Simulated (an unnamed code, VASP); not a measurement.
# Two plane-wave programs on GaAs

```
CELL_PARAMETERS angstrom
2.64245 0.01142 -0.00837
0.02250 5.24429 0.10539
-0.00883 0.05644 2.78358
ATOMIC_POSITIONS crystal
Ga 0.96623 0.48615 0.68303
As 0.03377 0.01385 0.96697
```

Change from the starting cell: all atoms moved at random, cell strained at random.

Alike in both runs: task single point; functional PBEsol; k mesh 14 × 8 × 14; occupations gaussian, width 0.1 eV; no spin polarisation.

```csv
,VASP,unnamed code
version,VASP 6.6.1,unnamed code
potentials or method,"VASP PAW PBE potentials, release 64 (Ga_d, As)","scalar-relativistic, plane waves, PAW"
plane-wave cutoff (eV),520,420
valence electrons in the cell,18,28
```

The unnamed code gave:

```
gap on the k mesh at the Fermi level (eV)       : none
pressure (GPa)                                  : -0.6
largest component of the traceless stress (GPa) : 1.95
rms of the force components (eV/Å)              : 0.274
```

Q: Estimate VASP's values.

A: gap on the k mesh at the Fermi level (eV): none; pressure (GPa): -0.4; largest component of the traceless stress (GPa): 1.95; rms of the force components (eV/Å): 0.279.

Atom by atom the forces differ by 0.005 eV/Å (rms over components). A gap of «none» marks a metal or a gap that the smearing closes. The two sets of potentials don't hold the same shells in valence.

Caveats: the PAW data sets were made with another functional, which shifts forces and pressure a little (VASP).

How long it took:

- unnamed code: 46 s of wall time on 1 thread (processor not recorded), started by `dft run input.yaml --threads 1 --pin off --max-ram 1331MiB --backend cpu --events-out ev --progress --plain --runs-dir out`.

Each time is that of a single run on a host shared with other jobs, which can slow it. A time includes anything else that the run computed. The unnamed code was a development build. These times show the scale of the cost.
